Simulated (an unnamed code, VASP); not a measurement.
# ZrSeBr in two plane-wave programs

One calculation is typed for both programs; each brings its own data sets and cutoff. How far apart do they land? The cell is invented: other elements were put on sites of a known structure type. It may not be a known or stable phase. The cell comes out of the VASP series on this material, whose earlier steps may have relaxed, scaled or displaced it; both programs get it as it stands.

Main program and level: unnamed code; plane waves, with VASP 6.6.1 beside it; zone-centre phonons at BLYP.

**1. The structure**

Symmetry: P-6m2, No. 187, hexagonal system. Conventional cell: a = 5.076 Å, b = 5.076 Å, c = 3.212 Å, α = 90.00°, β = 90.00°, γ = 120.00°. Nearest to Zr lie 2 Zr at 3.21 Å and 6 Se at 3.34 Å and 6 Br at 3.34 Å. Se has 3 Br at 2.93 Å and 6 Zr at 3.34 Å nearest. Br has 3 Se at 2.93 Å and 6 Zr at 3.34 Å nearest. Farther neighbours and most contacts between anions are not listed.

Structure file:

```
Zr Se Br
1.0
     5.07601    0.00000    0.00000
    -2.53800    4.39595    0.00000
     0.00000    0.00000    3.21211
Zr Se Br
1 1 1
Direct
  0.00000 0.00000 0.50000
  0.33333 0.66667 0.00000
  0.66667 0.33333 0.00000
```

**2. VASP: zone-centre phonons, BLYP**

Second derivatives magnify differences that forces hide, and they need a tight electronic threshold.

Lines of VASP's logs that name or quote its potential files are left out.

INCAR reads:

```
SYSTEM = ZrSeBr
PREC = Accurate
ENCUT = 400
EDIFF = 1E-08
NELM = 100
ISMEAR = 1
SIGMA = 0.2
LREAL = .FALSE.
ALGO = Normal
GGA = B5
ALDAX = 1
AGGAX = 1
AGGAC = 1
ALDAC = 0
NBANDS = 18
LORBIT = 11
LWAVE = .FALSE.
LCHARG = .FALSE.
IBRION = 8
ISIF = 2
```

POSCAR reads:

```
ZrSeBr
1.0
    5.0760089739      0.0000000000      0.0000000000
   -2.5380044870      4.3959527212      0.0000000000
    0.0000000000      0.0000000000      3.2121108523
Zr Se Br
1 1 1
Direct
    0.0000000000      0.0000000000      0.5000000000
    0.3333333300      0.6666666700      0.0000000000
    0.6666666700      0.3333333300      0.0000000000
```

KPOINTS reads:

```
Automatic mesh
0
Gamma
9 9 12
0 0 0
```

The projector-augmented-wave data sets are Zr_sv, Se and Br (PBE family, release 64).

On the command line:

```console
$ mpirun -np 1 vasp_std
```

Numbers of over 12 decimals in the logs are rounded to 6 here.

Output:

```text
[banner, memory and clock lines left out]
running    1 mpi-ranks, on    1 nodes
 distrk:  each k-point on    1 cores,    1 groups
 distr:  one band on    1 cores,    1 groups

 POSCAR found type information on POSCAR ZrSeBr
 POSCAR found :  3 types and       3 ions
|                                                                             |
|               ----> ADVICE to this user running VASP <----                  |
|                                                                             |
|     You enforced a specific xc type in the INCAR file but a different       |
|     [... a line on the potential file left out ...]
|     I HOPE YOU KNOW WHAT YOU ARE DOING!                                     |
|                                                                             |

 LDA part: xc-table for (Slater(with rela. corr.)+VWN5), standard interpolation
 POSCAR, INCAR and KPOINTS ok, starting setup
 FFT: planning ... GRIDC
 FFT: planning ... GRID_SOFT
 FFT: planning ... GRID
 WAVECAR not read
 entering main loop
       N       E                     dE             d eps       ncg     rms          rms(c)
DAV:   1     0.150753878427E+03    0.15075E+03   -0.10684E+04  3032   0.101E+03
DAV:   2    -0.248555457742E+01   -0.15324E+03   -0.15036E+03  3930   0.265E+02
DAV:   3    -0.135147360207E+02   -0.11029E+02   -0.10883E+02  5032   0.595E+01
DAV:   4    -0.137703736661E+02   -0.25564E+00   -0.25026E+00  3974   0.841E+00
DAV:   5    -0.137755620541E+02   -0.51884E-02   -0.51830E-02  4366   0.947E-01    0.102E+01
DAV:   6    -0.121160025782E+02    0.16596E+01   -0.13604E+01  3282   0.130E+01    0.609E+00
DAV:   7    -0.117678150869E+02    0.34819E+00   -0.27163E+00  3302   0.653E+00    0.372E+00
DAV:   8    -0.117772153484E+02   -0.94003E-02   -0.12328E+00  3230   0.437E+00    0.178E+00
DAV:   9    -0.116958714042E+02    0.81344E-01   -0.38282E-01  3244   0.234E+00    0.328E-01
DAV:  10    -0.116966697255E+02   -0.79832E-03   -0.97172E-03  3352   0.548E-01    0.191E-01
DAV:  11    -0.116966428498E+02    0.26876E-04   -0.54949E-04  3972   0.137E-01    0.906E-02
DAV:  12    -0.116965691844E+02    0.73665E-04   -0.52356E-04  3588   0.103E-01    0.191E-02
DAV:  13    -0.116965708722E+02   -0.16877E-05   -0.17232E-05  3640   0.253E-02    0.108E-02
DAV:  14    -0.116965716080E+02   -0.73585E-06   -0.11054E-05  3428   0.176E-02    0.430E-03
DAV:  15    -0.116965714242E+02    0.18380E-06   -0.34676E-06  3478   0.670E-03    0.244E-03
DAV:  16    -0.116965713819E+02    0.42297E-07   -0.58960E-07  3418   0.312E-03    0.605E-04
DAV:  17    -0.116965714236E+02   -0.41707E-07   -0.16234E-08  2452   0.865E-04    0.333E-04
DAV:  18    -0.116965714350E+02   -0.11356E-07   -0.27124E-09  1606   0.333E-04    0.128E-04
DAV:  19    -0.116965714328E+02    0.21644E-08   -0.68647E-10  1564   0.156E-04
   1 F= -.11696571E+02 E0= -.11694541E+02  d E =-.609174E-02
 Linear response reoptimize wavefunctions to high precision
DAV:   1    -0.116965714309E+02    0.18879E-08   -0.29286E-10  1682   0.765E-05
DAV:   2    -0.116965714310E+02   -0.32060E-10   -0.33716E-11  1562   0.318E-05
 Linear response DOF=           6
 Linear response progress:
  Degree of freedom:   1/  6
       N       E                     dE             d eps       ncg     rms          rms(c)
RMM:   1    -0.757341802791E+00   -0.75734E+00    0.16313E+00 11564   0.119E+01
RMM:   2    -0.733118191463E+00    0.24224E-01   -0.16574E-01 16594   0.236E+00    0.132E-01
RMM:   3    -0.735678472149E+00   -0.25603E-02   -0.27175E-02 17998   0.700E-01    0.749E-02
RMM:   4    -0.737715641029E+00   -0.20372E-02   -0.50376E-03 22344   0.234E-01    0.678E-02
RMM:   5    -0.737979986142E+00   -0.26435E-03   -0.58298E-04 21225   0.913E-02    0.248E-02
RMM:   6    -0.737913444707E+00    0.66541E-04   -0.76842E-05 22134   0.430E-02    0.807E-03
RMM:   7    -0.737890063017E+00    0.23382E-04   -0.10409E-05 22530   0.159E-02    0.330E-03
RMM:   8    -0.737862937788E+00    0.27125E-04   -0.74825E-06 23588   0.114E-02    0.415E-03
RMM:   9    -0.737879869220E+00   -0.16931E-04   -0.21263E-06 21899   0.490E-03    0.100E-03
RMM:  10    -0.737888890677E+00   -0.90215E-05    0.13407E-07 24053   0.269E-03    0.278E-04
RMM:  11    -0.737886222317E+00    0.26684E-05   -0.14762E-07 23774   0.138E-03    0.488E-05
RMM:  12    -0.737885866828E+00    0.35549E-06    0.48908E-08 26200   0.754E-04    0.157E-05
RMM:  13    -0.737886056334E+00   -0.18951E-06   -0.59351E-08 26972   0.443E-04    0.687E-06
RMM:  14    -0.737886152292E+00   -0.95957E-07   -0.17693E-08 26613   0.284E-04    0.348E-06
RMM:  15    -0.737886143350E+00    0.89416E-08   -0.51165E-08 26216   0.197E-04    0.281E-06
 first order change of Fermi-energy   0.31736E-03
 force on displaced ion       1 direction 1 :   3.166   0.005   0.000
 Linear response progress:
  Degree of freedom:   2/  6
       N       E                     dE             d eps       ncg     rms          rms(c)
RMM:   1    -0.627467362610E+00   -0.62747E+00    0.33788E+00  4900   0.128E+01
RMM:   2    -0.589112148943E+00    0.38355E-01   -0.24702E-01  6746   0.246E+00    0.196E-01
RMM:   3    -0.588771617984E+00    0.34053E-03   -0.37042E-02  7580   0.805E-01    0.887E-02
RMM:   4    -0.590058496081E+00   -0.12869E-02   -0.62107E-03  9111   0.271E-01    0.579E-02
[...]
RMM:   5    -0.915673943894E-01    0.52321E-04   -0.28261E-05 20763   0.197E-02    0.473E-03
RMM:   6    -0.915943780017E-01   -0.26984E-04   -0.12665E-05 21006   0.974E-03    0.202E-03
RMM:   7    -0.916024732748E-01   -0.80953E-05   -0.37262E-06 22767   0.430E-03    0.119E-03
RMM:   8    -0.916098783620E-01   -0.74051E-05   -0.15929E-07 20031   0.254E-03    0.310E-04
RMM:   9    -0.916094297892E-01    0.44857E-06    0.11311E-06 24069   0.110E-03    0.915E-05
RMM:  10    -0.916102073618E-01   -0.77757E-06    0.34149E-07 22906   0.504E-04    0.232E-05
RMM:  11    -0.916101719842E-01    0.35378E-07    0.23651E-07 24792   0.236E-04    0.160E-05
RMM:  12    -0.916101390223E-01    0.32962E-07    0.20144E-08 24247   0.115E-04    0.644E-06
RMM:  13    -0.916101384204E-01    0.60192E-09    0.26092E-08 24749   0.597E-05    0.245E-06
 first order change of Fermi-energy  -0.24058E-03
 force on displaced ion       2 direction 1 :  -3.671   0.001   0.000
 Linear response progress:
  Degree of freedom:   4/  6
       N       E                     dE             d eps       ncg     rms          rms(c)
RMM:   1    -0.746451554973E-01   -0.74645E-01    0.24104E-02  8620   0.107E+00
RMM:   2    -0.743784884947E-01    0.26667E-03   -0.51766E-03  7785   0.241E-01    0.555E-02
RMM:   3    -0.748031493491E-01   -0.42466E-03   -0.48949E-04  7708   0.685E-02    0.369E-02
RMM:   4    -0.755832322124E-01   -0.78008E-03   -0.10690E-04  7037   0.561E-02    0.589E-03
RMM:   5    -0.755400482897E-01    0.43184E-04   -0.19634E-05  8436   0.167E-02    0.440E-03
RMM:   6    -0.755418758310E-01   -0.18275E-05   -0.33355E-06  8077   0.728E-03    0.237E-03
RMM:   7    -0.755776947512E-01   -0.35819E-04   -0.13657E-06  7547   0.492E-03    0.830E-04
RMM:   8    -0.755746853123E-01    0.30094E-05   -0.91501E-07  8740   0.200E-03    0.161E-04
RMM:   9    -0.755761531579E-01   -0.14678E-05    0.61833E-07  8778   0.892E-04    0.517E-05
RMM:  10    -0.755760294271E-01    0.12373E-06   -0.33190E-08  9378   0.384E-04    0.324E-05
RMM:  11    -0.755762008614E-01   -0.17143E-06    0.43086E-07  9642   0.174E-04    0.121E-05
RMM:  12    -0.755761903525E-01    0.10509E-07    0.90082E-09  9111   0.919E-05    0.398E-06
RMM:  13    -0.755761844639E-01    0.58886E-08    0.10219E-07  9729   0.501E-05    0.266E-06
RMM:  14    -0.755761575040E-01    0.26960E-07   -0.20023E-09  9051   0.302E-05    0.664E-07
RMM:  15    -0.755761195579E-01    0.37946E-07    0.24616E-08  8234   0.209E-05    0.379E-07
RMM:  16    -0.755761310153E-01   -0.11457E-07    0.19425E-09  6130   0.164E-05    0.307E-07
RMM:  17    -0.755761505224E-01   -0.19507E-07    0.42761E-10  5982   0.145E-05    0.357E-07
RMM:  18    -0.755761170790E-01    0.33443E-07    0.50002E-08  4555   0.134E-05    0.268E-07
RMM:  19    -0.755760719979E-01    0.45081E-07    0.24792E-08  3491   0.130E-05    0.841E-08
 first order change of Fermi-energy  -0.12959E-02
 force on displaced ion       2 direction 3 :  -0.000  -0.000   4.377
 Linear response progress:
  Degree of freedom:   5/  6
       N       E                     dE             d eps       ncg     rms          rms(c)
RMM:   1    -0.154548876103E+00   -0.15455E+00    0.69720E-02 24165   0.161E+00
RMM:   2    -0.151134321542E+00    0.34146E-02   -0.60998E-03 18676   0.368E-01    0.773E-02
RMM:   3    -0.151583154826E+00   -0.44883E-03   -0.51942E-04 19632   0.931E-02    0.431E-02
RMM:   4    -0.152237738994E+00   -0.65458E-03   -0.96986E-05 18520   0.524E-02    0.748E-03
RMM:   5    -0.152280237870E+00   -0.42499E-04   -0.17085E-05 22446   0.165E-02    0.444E-03
RMM:   6    -0.152328196304E+00   -0.47958E-04   -0.12088E-06 19102   0.963E-03    0.939E-04
RMM:   7    -0.152334900569E+00   -0.67043E-05   -0.72164E-06 22926   0.392E-03    0.597E-04
RMM:   8    -0.152342165657E+00   -0.72651E-05    0.28669E-06 22174   0.189E-03    0.162E-04
RMM:   9    -0.152340671365E+00    0.14943E-05    0.22923E-07 23845   0.823E-04    0.664E-05
RMM:  10    -0.152340938989E+00   -0.26762E-06    0.15707E-06 23681   0.377E-04    0.342E-05
RMM:  11    -0.152340935930E+00    0.30587E-08    0.50697E-07 23321   0.184E-04    0.166E-05
RMM:  12    -0.152340894545E+00    0.41385E-07    0.58042E-07 23217   0.962E-05    0.816E-06
RMM:  13    -0.152340876519E+00    0.18027E-07    0.33863E-08 24464   0.513E-05    0.283E-06
RMM:  14    -0.152340890775E+00   -0.14256E-07    0.92789E-08 24069   0.299E-05    0.114E-06
RMM:  15    -0.152340829526E+00    0.61249E-07   -0.68119E-09 22732   0.198E-05    0.842E-07
RMM:  16    -0.152340853638E+00   -0.24112E-07   -0.63901E-10 18571   0.148E-05    0.504E-07
RMM:  17    -0.152340771297E+00    0.82341E-07   -0.11842E-08 15325   0.125E-05    0.400E-07
RMM:  18    -0.152340839500E+00   -0.68203E-07    0.53416E-08 12345   0.113E-05    0.421E-07
RMM:  19    -0.152340831859E+00    0.76412E-08   -0.15501E-09 10652   0.107E-05    0.372E-07
 first order change of Fermi-energy  -0.62019E-04
 force on displaced ion       3 direction 1 :  -4.095  -0.002   0.000
 Linear response progress:
  Degree of freedom:   6/  6
       N       E                     dE             d eps       ncg     rms          rms(c)
RMM:   1    -0.129920653236E+00   -0.12992E+00    0.45375E-02  8724   0.151E+00
RMM:   2    -0.129277564855E+00    0.64309E-03   -0.65034E-03  7831   0.294E-01    0.542E-02
RMM:   3    -0.129990601653E+00   -0.71304E-03   -0.56617E-04  7874   0.742E-02    0.359E-02
RMM:   4    -0.131252751234E+00   -0.12621E-02   -0.99833E-05  7119   0.582E-02    0.421E-03
RMM:   5    -0.131159354151E+00    0.93397E-04   -0.20140E-05  8784   0.161E-02    0.294E-03
RMM:   6    -0.131206090475E+00   -0.46736E-04   -0.30833E-06  7900   0.857E-03    0.729E-04
RMM:   7    -0.131203506974E+00    0.25835E-05   -0.26127E-06  9011   0.330E-03    0.679E-04
RMM:   8    -0.131203174658E+00    0.33232E-06    0.86716E-07  8595   0.154E-03    0.379E-04
RMM:   9    -0.131209490316E+00   -0.63157E-05    0.60656E-07  8239   0.952E-04    0.673E-05
RMM:  10    -0.131209975335E+00   -0.48502E-06    0.99241E-07  9310   0.378E-04    0.321E-05
RMM:  11    -0.131209971710E+00    0.36248E-08    0.55802E-07  9314   0.178E-04    0.983E-06
RMM:  12    -0.131209824750E+00    0.14696E-06    0.32579E-07  9834   0.869E-05    0.580E-06
RMM:  13    -0.131209763328E+00    0.61422E-07    0.81052E-08  9577   0.458E-05    0.225E-06
RMM:  14    -0.131209757609E+00    0.57192E-08    0.45471E-08  9304   0.274E-05    0.768E-07
 first order change of Fermi-energy   0.17922E-02
 force on displaced ion       3 direction 3 :  -0.000   0.000   4.546
 Linear response finished
```

From OUTCAR (step 2):

```text
ion  position               nearest neighbor table
   1  0.000  0.000  0.500-   2 3.34   3 3.34   2 3.34   3 3.34   2 3.34   2 3.34   3 3.34   3 3.34
                             3 3.34   3 3.34   2 3.34   2 3.34
   2  0.333  0.667  0.000-   1 3.34   1 3.34   1 3.34   1 3.34   1 3.34   1 3.34
   3  0.667  0.333  0.000-   1 3.34   1 3.34   1 3.34   1 3.34   1 3.34   1 3.34

  LATTYP: Found a hexagonal cell.
 ALAT       =     5.0760089739
 C/A-ratio  =     0.6328024377

 Subroutine GETGRP returns: Found 12 space group operations
 (whereof 12 operations were pure point group operations)

The static configuration has the point symmetry D_3h.

 Found     84 irreducible k-points:

   k-points           NKPTS =     84   k-points in BZ     NKDIM =     84   number of bands    NBANDS=     18

   dimension x,y,z NGX =    36 NGY =   36 NGZ =   24
   dimension x,y,z NGXF=    72 NGYF=   72 NGZF=   48

   ENCUT  =  400.0 eV  29.40 Ry    5.42 a.u.   8.28  8.28  5.24*2*pi/ulx,y,z

   NELECT =      25.0000    total number of electrons

 k-points in reciprocal lattice and weights: Automatic mesh
   0.00000000  0.00000000  0.00000000       0.001
   0.11111111  0.00000000  0.00000000       0.006
   0.22222222  0.00000000  0.00000000       0.006
   0.33333333  0.00000000  0.00000000       0.006
   0.44444444  0.00000000  0.00000000       0.006
   0.11111111  0.11111111  0.00000000       0.006
   0.22222222  0.11111111  0.00000000       0.012
   0.33333333  0.11111111  0.00000000       0.012
   0.44444444  0.11111111  0.00000000       0.006
[...]
0.33333333  0.22222222  0.50000000       0.012
   0.33333333  0.33333333  0.50000000       0.002

 average (electrostatic) potential at core
       1 -78.9653       2 -51.9576       3 -59.6700

  Total        0.0498402      0.0498402      0.4488866     -0.0000000      0.0000000     -0.0000000
  in kB        1.1140997      1.1140997     10.0341671     -0.0000000      0.0000000     -0.0000000
  external PRESSURE =       4.0874555 kB  Pullay stress =       0.0000000 kB

  energy-cutoff  :      400.00
  volume of cell :       71.67
      direct lattice vectors                 reciprocal lattice vectors
     5.076008974  0.000000000  0.000000000     0.197005168  0.113740987  0.000000000
    -2.538004487  4.395952721  0.000000000     0.000000000  0.227481973  0.000000000
     0.000000000  0.000000000  3.212110852     0.000000000  0.000000000  0.311321759

 POSITION                                       TOTAL-FORCE (eV/Angst)
 -----------------------------------------------------------------------------------
      0.00000      0.00000      1.60606         0.000000     -0.000000      0.000000
     -0.00000      2.93064      0.00000         0.000000      0.000000      0.000000
      2.53800      1.46532      0.00000        -0.000000      0.000000      0.000000
 -----------------------------------------------------------------------------------
    total drift:                               -0.000007      0.000004      0.000000

 Eigenvectors and eigenvalues of the dynamical matrix
 ----------------------------------------------------

   1 f  =    5.364802 THz    33.708042 2PiTHz  178.950516 cm-1    22.187026 meV
             X         Y         Z           dx          dy          dz
      0.000000  0.000000  1.606055     0.018900   -0.009811   -0.000000
     -0.000000  2.930635  0.000000     0.619103   -0.321380    0.000000
      2.538005  1.465318  0.000000    -0.635676    0.329983   -0.000000

   2 f  =    5.364802 THz    33.708042 2PiTHz  178.950516 cm-1    22.187026 meV
             X         Y         Z           dx          dy          dz
      0.000000  0.000000  1.606055    -0.009811   -0.018900    0.000000
     -0.000000  2.930635  0.000000    -0.321380   -0.619103   -0.000000
      2.538005  1.465318  0.000000     0.329983    0.635676   -0.000000

   3 f  =    0.003049 THz     0.019158 2PiTHz    0.101709 cm-1     0.012610 meV
             X         Y         Z           dx          dy          dz
      0.000000  0.000000  1.606055    -0.000000   -0.000000    0.603350
     -0.000000  2.930635  0.000000    -0.000000   -0.000000    0.562391
      2.538005  1.465318  0.000000    -0.000000   -0.000000    0.565407

   4 f  =    0.001325 THz     0.008326 2PiTHz    0.044200 cm-1     0.005480 meV
             X         Y         Z           dx          dy          dz
      0.000000  0.000000  1.606055     0.137817    0.587727    0.000000
     -0.000000  2.930635  0.000000     0.128323    0.547236    0.000000
      2.538005  1.465318  0.000000     0.129075    0.550444    0.000000

   5 f  =    0.001325 THz     0.008326 2PiTHz    0.044200 cm-1     0.005480 meV
             X         Y         Z           dx          dy          dz
      0.000000  0.000000  1.606055    -0.587727    0.137817   -0.000000
     -0.000000  2.930635  0.000000    -0.547236    0.128323   -0.000000
      2.538005  1.465318  0.000000    -0.550444    0.129075   -0.000000

   6 f/i=    3.657288 THz    22.979420 2PiTHz  121.994005 cm-1    15.125322 meV
             X         Y         Z           dx          dy          dz
      0.000000  0.000000  1.606055     0.367164    0.707333    0.000000
     -0.000000  2.930635  0.000000    -0.204741   -0.394428   -0.000000
      2.538005  1.465318  0.000000    -0.188486   -0.363114   -0.000000

   7 f/i=    3.657288 THz    22.979420 2PiTHz  121.994005 cm-1    15.125322 meV
             X         Y         Z           dx          dy          dz
      0.000000  0.000000  1.606055     0.707333   -0.367164    0.000000
     -0.000000  2.930635  0.000000    -0.394428    0.204741   -0.000000
      2.538005  1.465318  0.000000    -0.363114    0.188486   -0.000000

   8 f/i=    3.738908 THz    23.492250 2PiTHz  124.716537 cm-1    15.462873 meV
             X         Y         Z           dx          dy          dz
      0.000000  0.000000  1.606055     0.000000   -0.000000   -0.796686
     -0.000000  2.930635  0.000000    -0.000000    0.000000    0.456628
      2.538005  1.465318  0.000000    -0.000000    0.000000    0.395957

   9 f/i=    4.730127 THz    29.720267 2PiTHz  157.780067 cm-1    19.562226 meV
             X         Y         Z           dx          dy          dz
      0.000000  0.000000  1.606055    -0.000000    0.000000   -0.035498
     -0.000000  2.930635  0.000000     0.000000   -0.000000   -0.689353
      2.538005  1.465318  0.000000     0.000000   -0.000000    0.723556

 ELASTIC MODULI CONTR FROM IONIC RELAXATION (kBar)
 Direction    XX          YY          ZZ          XY          YZ          ZX
 --------------------------------------------------------------------------------
 XX        -714.7114    714.7114      0.0000      0.0000     -0.0000      0.0000
 YY         714.7114   -714.7114     -0.0000      0.0000      0.0000     -0.0000
 ZZ           0.0000     -0.0000     -0.0000      0.0000      0.0000     -0.0000
 XY           0.0000      0.0000      0.0000   -714.7114     -0.0000      0.0000
 YZ          -0.0000      0.0000      0.0000     -0.0000     -0.0000      0.0000
 ZX           0.0000     -0.0000     -0.0000      0.0000      0.0000     -0.0000
 --------------------------------------------------------------------------------
```

This run has no spin polarisation. Its electron count is odd, so without a moment it is a metal by construction. Energies printed during the response cycles are not total energies of the cell. The PAW data sets were made with PBE, which is usual practice but a small mismatch for other functionals.

(Continued in part 2 of 2.)

[Lines on the potential files, build, host, timing and source positions are cut from VASP's logs without a mark.]

[Logs are printed without paths, hosts, clocks, repeated set-up lines and the standing remarks that a program may print on its own settings, such as how far it seeks lower states.]

[Hosts, paths, dates, database ids (printed as entryN), source tags and the programs' standing remarks are cut or masked in the printed files.]
